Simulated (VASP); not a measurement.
# YSe (I4mm) in VASP: further runs

YSe is run at these levels: PBEsol; tasks: electric field gradients.

All numbers are computed with VASP 6.6.1; they aren't measurements. Logs are shortened: lines on timing, memory, paths and dates and some standing lists are left out, and cuts for length are marked.

**1. The cell of the first run**

It takes space group I4mm (No. 107, tetragonal). Conventional cell: a = 4.033 Å, b = 4.033 Å, c = 5.703 Å, α = 90.00°, β = 90.00°, γ = 90.00°. Y (site symmetry 4mm) has 5 Se at 2.17 to 2.93 Å within 3.0 Å. Within 3.0 Å of Se (site symmetry 4mm) lie 5 Y at 2.17 to 2.93 Å.

**2. Electric field gradients, PBEsol (shortest bond scaled by 0.76)**

Contents of INCAR:

```
PREC = Accurate ; ENCUT = 520
EDIFF = 1E-8 ; ISMEAR = -1
SIGMA = 0.03 ; LREAL = F
LASPH = T ; NELM = 100
ALGO = Normal ; ISIF = 2
LWAVE = F ; LCHARG = F
GGA = PS ; LEFG = T
NBANDS = 16
```

Contents of KPOINTS:

```
Automatic mesh
0
Gamma
  7 7 7
```

Contents of POSCAR:

```
YSe
1.0
    0.0000000000      2.8515000000      2.8515000000
    2.8515000000      0.0000000000      2.8515000000
    2.8515000000      2.8515000000      0.0000000000
Y Se
1 1
Direct
    0.4400000000      0.4400000000      0.5600000000
    0.0600000000      0.0600000000     -0.0600000000
```

Potentials or basis: VASP PAW PBE potentials, release 64 (Y_sv, Se).

Run with:

```console
$ cat potpaw_PBE.64/Y_sv/POTCAR potpaw_PBE.64/Se/POTCAR > POTCAR
$ mpirun -np 1 vasp_std > vasp.out
```

OUTCAR:

```text
PREC = Accurate
   ENCUT = 520
   EDIFF = 1E-8
   ISMEAR = -1
   LREAL = F
   LASPH = T
   NELM = 100
   ISIF = 2
   GGA = PS

 ion  position               nearest neighbor table
   1  0.440  0.440  0.560-   2 2.17   2 2.93   2 2.93   2 2.93   2 2.93   2 3.54
   2  0.060  0.060  0.940-   1 2.17   1 2.93   1 2.93   1 2.93   1 2.93   1 3.54

  LATTYP: Found a face centered cubic cell.
 ALAT       =     5.7030000000

  Lattice vectors:

 A1 = (   0.0000000000,   2.8515000000,   2.8515000000)
 A2 = (   2.8515000000,   0.0000000000,   2.8515000000)
 A3 = (   2.8515000000,   2.8515000000,   0.0000000000)

Analysis of symmetry for initial positions (statically):
=====================================================================
 Subroutine PRICEL returns:
 Original cell was already a primitive cell.

 Routine SETGRP: Setting up the symmetry group for a
 face centered cubic supercell.

 Subroutine GETGRP returns: Found  8 space group operations
 (whereof  8 operations were pure point group operations)
 out of a pool of 48 trial point group operations.

The static configuration has the point symmetry C_4v.

Analysis of symmetry for dynamics (positions and initial velocities):
=====================================================================
 Subroutine PRICEL returns:
 Original cell was already a primitive cell.

 Routine SETGRP: Setting up the symmetry group for a
 face centered cubic supercell.

 Subroutine GETGRP returns: Found  8 space group operations
 (whereof  8 operations were pure point group operations)
 out of a pool of 48 trial point group operations.

The dynamic configuration has the point symmetry C_4v.

 Subroutine INISYM returns: Found  8 space group operations
 (whereof  8 operations are pure point group operations),
 and found     1 'primitive' translations

----------------------------------------------------------------------------------------

                                     Primitive cell

  volume of cell :      46.3714

  direct lattice vectors                    reciprocal lattice vectors
     0.000000000  2.851500000  2.851500000    -0.175346309  0.175346309  0.175346309
     2.851500000  0.000000000  2.851500000     0.175346309 -0.175346309  0.175346309
     2.851500000  2.851500000  0.000000000     0.175346309  0.175346309 -0.175346309

  length of vectors
     4.032629973  4.032629973  4.032629973     0.303708716  0.303708716  0.303708716

  position of ions in fractional coordinates (direct lattice)
     0.440000000  0.440000000  0.560000000
     0.060000000  0.060000000  0.940000000

  ion indices of the primitive-cell ions
   primitive index   ion index
                 1           1
                 2           2

----------------------------------------------------------------------------------------

 KPOINTS: Automatic mesh

Automatic generation of k-mesh.
 Grid dimensions read from file:
 generate k-points for:    7    7    7

 Generating k-lattice:

  Cartesian coordinates                     Fractional coordinates (reciprocal lattice)
    -0.025049473  0.025049473  0.025049473     0.142857143  0.000000000  0.000000000
     0.025049473 -0.025049473  0.025049473     0.000000000  0.142857143  0.000000000
     0.025049473  0.025049473 -0.025049473     0.000000000  0.000000000  0.142857143

  Length of vectors
     0.043386959  0.043386959  0.043386959

  Shift w.r.t. Gamma in fractional coordinates (k-lattice)
     0.000000000  0.000000000  0.000000000

 Subroutine IBZKPT returns following result:
 ===========================================

 Found     40 irreducible k-points:

 Following reciprocal coordinates:
            Coordinates               Weight
  0.000000  0.000000  0.000000      1.000000
  0.142857  0.000000  0.000000      8.000000
  0.285714  0.000000  0.000000      8.000000
  0.428571  0.000000  0.000000      8.000000
  0.142857  0.142857  0.000000      2.000000
  0.000000  0.142857  0.142857      4.000000
[... 16 lines left out ...]
 -0.285714  0.285714  0.000000      4.000000
  0.000000 -0.285714  0.285714      8.000000
 [... further k-points ...]
   k-points           NKPTS =     40   k-points in BZ     NKDIM =     40   number of bands    NBANDS=     16
   number of dos      NEDOS =    301   number of ions     NIONS =      2
   total plane-waves  NPLWV =  27000
   dimension x,y,z NGX =    30 NGY =   30 NGZ =   30
   dimension x,y,z NGXF=    60 NGYF=   60 NGZF=   60
   ions per type =               1   1
   NGX,Y,Z   is equivalent  to a cutoff of  12.37, 12.37, 12.37 a.u.
   NGXF,Y,Z  is equivalent  to a cutoff of  24.74, 24.74, 24.74 a.u.
 SYSTEM =  unknown system
   PREC   = accura    normal or accurate (medium, high low for compatibility)
   ISTART =      0    job   : 0-new  1-cont  2-samecut
   ICHARG =      2    charge: 1-file 2-atom 10-const
   ISPIN  =      1    spin polarized calculation?
   LNONCOLLINEAR =      F non collinear calculations
   LSORBIT =      F    spin-orbit coupling
   LASPH  =      T    aspherical Exc in radial PAW
   ENCUT  =  520.0 eV  38.22 Ry    6.18 a.u.   7.50  7.50  7.50*2*pi/ulx,y,z
   NELM   =    100;   NELMIN=  2; NELMDL= -5     # of ELM steps
   EDIFF  = 0.1E-07   stopping-criterion for ELM
   LREAL  =      F    real-space projection
   EDIFFG = 0.1E-06   stopping-criterion for IOM
   NSW    =      0    number of steps for IOM
   IBRION =     -1    ionic relax: 0-MD 1-quasi-New 2-CG
   NFREE  =      0    steps in history (QN), initial steepest desc. (CG)
   ISIF   =      2    stress and relaxation
   ISYM   =      2    0-nonsym 1-usesym 2-fastsym
   POTIM  = 0.5000    time-step for ionic-motion
   TEBEG  =    0.0;   TEEND  =   0.0 temperature during run
   PSTRESS=    0.0 pullay stress
   NELECT =      17.0000    total number of electrons
   NUPDOWN=      -1.0000    fix difference up-down
   EMIN   =  10.00;   EMAX   =-10.00  energy-range for DOS
   EFERMI =   0.00;   METHOD = LEGACY
   ISMEAR =    -1;   SIGMA  =   0.03  broadening in eV -4-tet -1-fermi 0-gaus
   EFERMI_NEDOS =   21; number of points for ismear=-14 and -15
   IALGO  =     38    algorithm
   IMIX   =      4    mixing-type and parameters
     AMIX     =   0.40;   BMIX     =  1.00
     AMIX_MAG =   1.60;   BMIX_MAG =  1.00
  volume/ion in A,a.u.               =      23.19       156.46
  Fermi-wavevector in a.u.,A,eV,Ry     =   1.171677  2.214148 18.678433  1.372826
  Thomas-Fermi vector in A             =   2.308117
   LORBIT       =      0    0 simple, 1 ext, 2 COOP (PROOUT), +10 PAW based schemes
   GGA     = PS    functional components
   LHFCALC =     F    Hartree Fock is set to
   AEXX    =    0.0000 exact exchange contribution
   IVDW    =     0    specifies the selected vdW correction
   LEPSILON=     F    determine dielectric tensor
   LRPA    =     F    only Hartree local field effects (RPA)
 non-spin polarized calculation
  energy-cutoff  :      520.00
  volume of cell :       46.37
 maximum number of plane-waves:      1267
 NGX is ok and might be reduce to    30
   NGX = 15   NGY = 15   NGZ = 15

 number of electron      16.9999998 magnetization

 Free energy of the ion-electron system (eV)
  ---------------------------------------------------
  ext. energy  EPLUGINS =         0.00000000
  ---------------------------------------------------
  free energy    TOTEN  =       -11.87024746 eV

  energy without entropy =      -11.86545102  energy(sigma->0) =      -11.86784924

 E-fermi :   5.7645     XC(G=0): -10.3189

 val. band max:        5.7599396742   @ k =   0.2857   0.0000   0.0000
 cond. band min:       5.8137255225   @ k =  -0.4286   0.1429   0.0000
 fundamental gap:      0.0537858483
 Fermi energy:         5.7645208678

 k-point     1 :       0.0000    0.0000    0.0000
  band No.  band energies     occupation
      1     -37.3176      2.00000
      2     -17.9465      2.00000
      3     -17.2642      2.00000
      4     -17.2642      2.00000
      5      -9.1121      2.00000
      6       1.6095      2.00000
[... 8 lines left out ...]
     15      11.1202      0.00000
     16      17.4257      0.00000
[... 419 lines left out ...]
 k-point    24 :       0.0000   -0.2857    0.2857
  band No.  band energies     occupation
      1     -37.2936      2.00000
      2     -18.1521      2.00000
      3     -17.4017      2.00000
      4     -17.3713      2.00000
      5      -8.1403      2.00000
      6      -0.2047      2.00000
[... 8 lines left out ...]
     15      12.6911      0.00000
     16      13.5983      0.00000

 [... further k-points ...]

------------------------ aborting loop because EDIFF is reached ----------------------------------------

  FORCE on cell =-STRESS in cart. coord.  units (eV):
  Direction    XX          YY          ZZ          XY          YZ          ZX
  --------------------------------------------------------------------------------------
  -------------------------------------------------------------------------------------
  Total       -0.7027956     -0.7027956     20.6360319      0.0000000      0.0000000      0.0000000
  in kB      -24.2822826    -24.2822826    712.9952706      0.0000000      0.0000000      0.0000000
  external PRESSURE =     221.4769018 kB  Pullay stress =       0.0000000 kB

 VOLUME and BASIS-vectors are now :
 -----------------------------------------------------------------------------
  energy-cutoff  :      520.00
  volume of cell :       46.37
      direct lattice vectors                 reciprocal lattice vectors
     0.000000000  2.851500000  2.851500000    -0.175346309  0.175346309  0.175346309
     2.851500000  0.000000000  2.851500000     0.175346309 -0.175346309  0.175346309
     2.851500000  2.851500000  0.000000000     0.175346309  0.175346309 -0.175346309

 POSITION                                       TOTAL-FORCE (eV/Angst)
 -----------------------------------------------------------------------------------
      2.85150      2.85150      2.50932         0.000000      0.000000     10.558696
      2.85150      2.85150      0.34218         0.000000      0.000000    -10.558696
 -----------------------------------------------------------------------------------
    total drift:                               -0.000001     -0.000001     -0.000182

  FREE ENERGIE OF THE ION-ELECTRON SYSTEM (eV)
  ---------------------------------------------------
  free  energy   TOTEN  =       -11.8702474649 eV

  energy  without entropy=      -11.8654510150  energy(sigma->0) =      -11.86784924

 Electric field gradients (V/A^2)
---------------------------------------------------------------------
 ion       V_xx      V_yy      V_zz      V_xy      V_xz      V_yz
---------------------------------------------------------------------
   1      43.978    43.978   -87.956     0.000     0.000     0.000
   2      83.042    83.042  -166.085     0.000     0.000     0.000
---------------------------------------------------------------------

 Electric field gradients after diagonalization (V/A^2)
 (convention: |V_zz| > |V_xx| > |V_yy|)
----------------------------------------------------------------------
 ion       V_xx      V_yy      V_zz     asymmetry (V_yy - V_xx)/ V_zz
----------------------------------------------------------------------
   1      43.978    43.978   -87.956       0.000
   2      83.043    83.042  -166.085       0.000
----------------------------------------------------------------------

           NMR quadrupolar parameters

 Cq : quadrupolar parameter    Cq=e*Q*V_zz/h
 eta: asymmetry parameters     (V_yy - V_xx)/ V_zz
 Q  : nuclear electric quadrupole moment in mb (millibarn)
----------------------------------------------------------------------
 ion       Cq(MHz)       eta       Q (mb)
----------------------------------------------------------------------
   1      -0.213       0.000       1.000
   2      -0.402       0.000       1.000
----------------------------------------------------------------------
```

Wall time 64 s (1 thread of AMD EPYC, shared host); peak memory 0.17 GiB.

Results:

| Property | Result |
| --- | --- |
| Free energy | -11.8702 eV |
| Pressure | 22.1 GPa |
| Largest force | 10.559 eV/Å |
| Band gap on the k mesh | zero (an odd number of electrons rules out a gap without spin polarisation) |
| Largest electric field gradient by atom | Y -88.0; Se -166.1 V/Å² |

Forces in eV/Å, atoms in the order of the input:
```
Y     0.000   0.000  10.559
Se    0.000   0.000 -10.559
```

Stress tensor (GPa, compression positive):
```
-2.43  0.00  0.00
 0.00 -2.43  0.00
 0.00  0.00 71.30
```

Electric field gradients, principal values (V/Å²):
```tsv
atom	least	middle	greatest (by size)
1 Y	43.978	43.978	-87.956
2 Se	83.042	83.043	-166.085
```

Caveat: the cell differs from its parent crystal (shortest bond scaled by 0.76); the cell stands under pressure; without QUAD_EFG the Cq values of the log hold for a quadrupole moment of 1 mb, not for the nuclei; the PAW data sets were made with another functional, which shifts forces and pressure a little.

(Continued in part 2 of 2.)
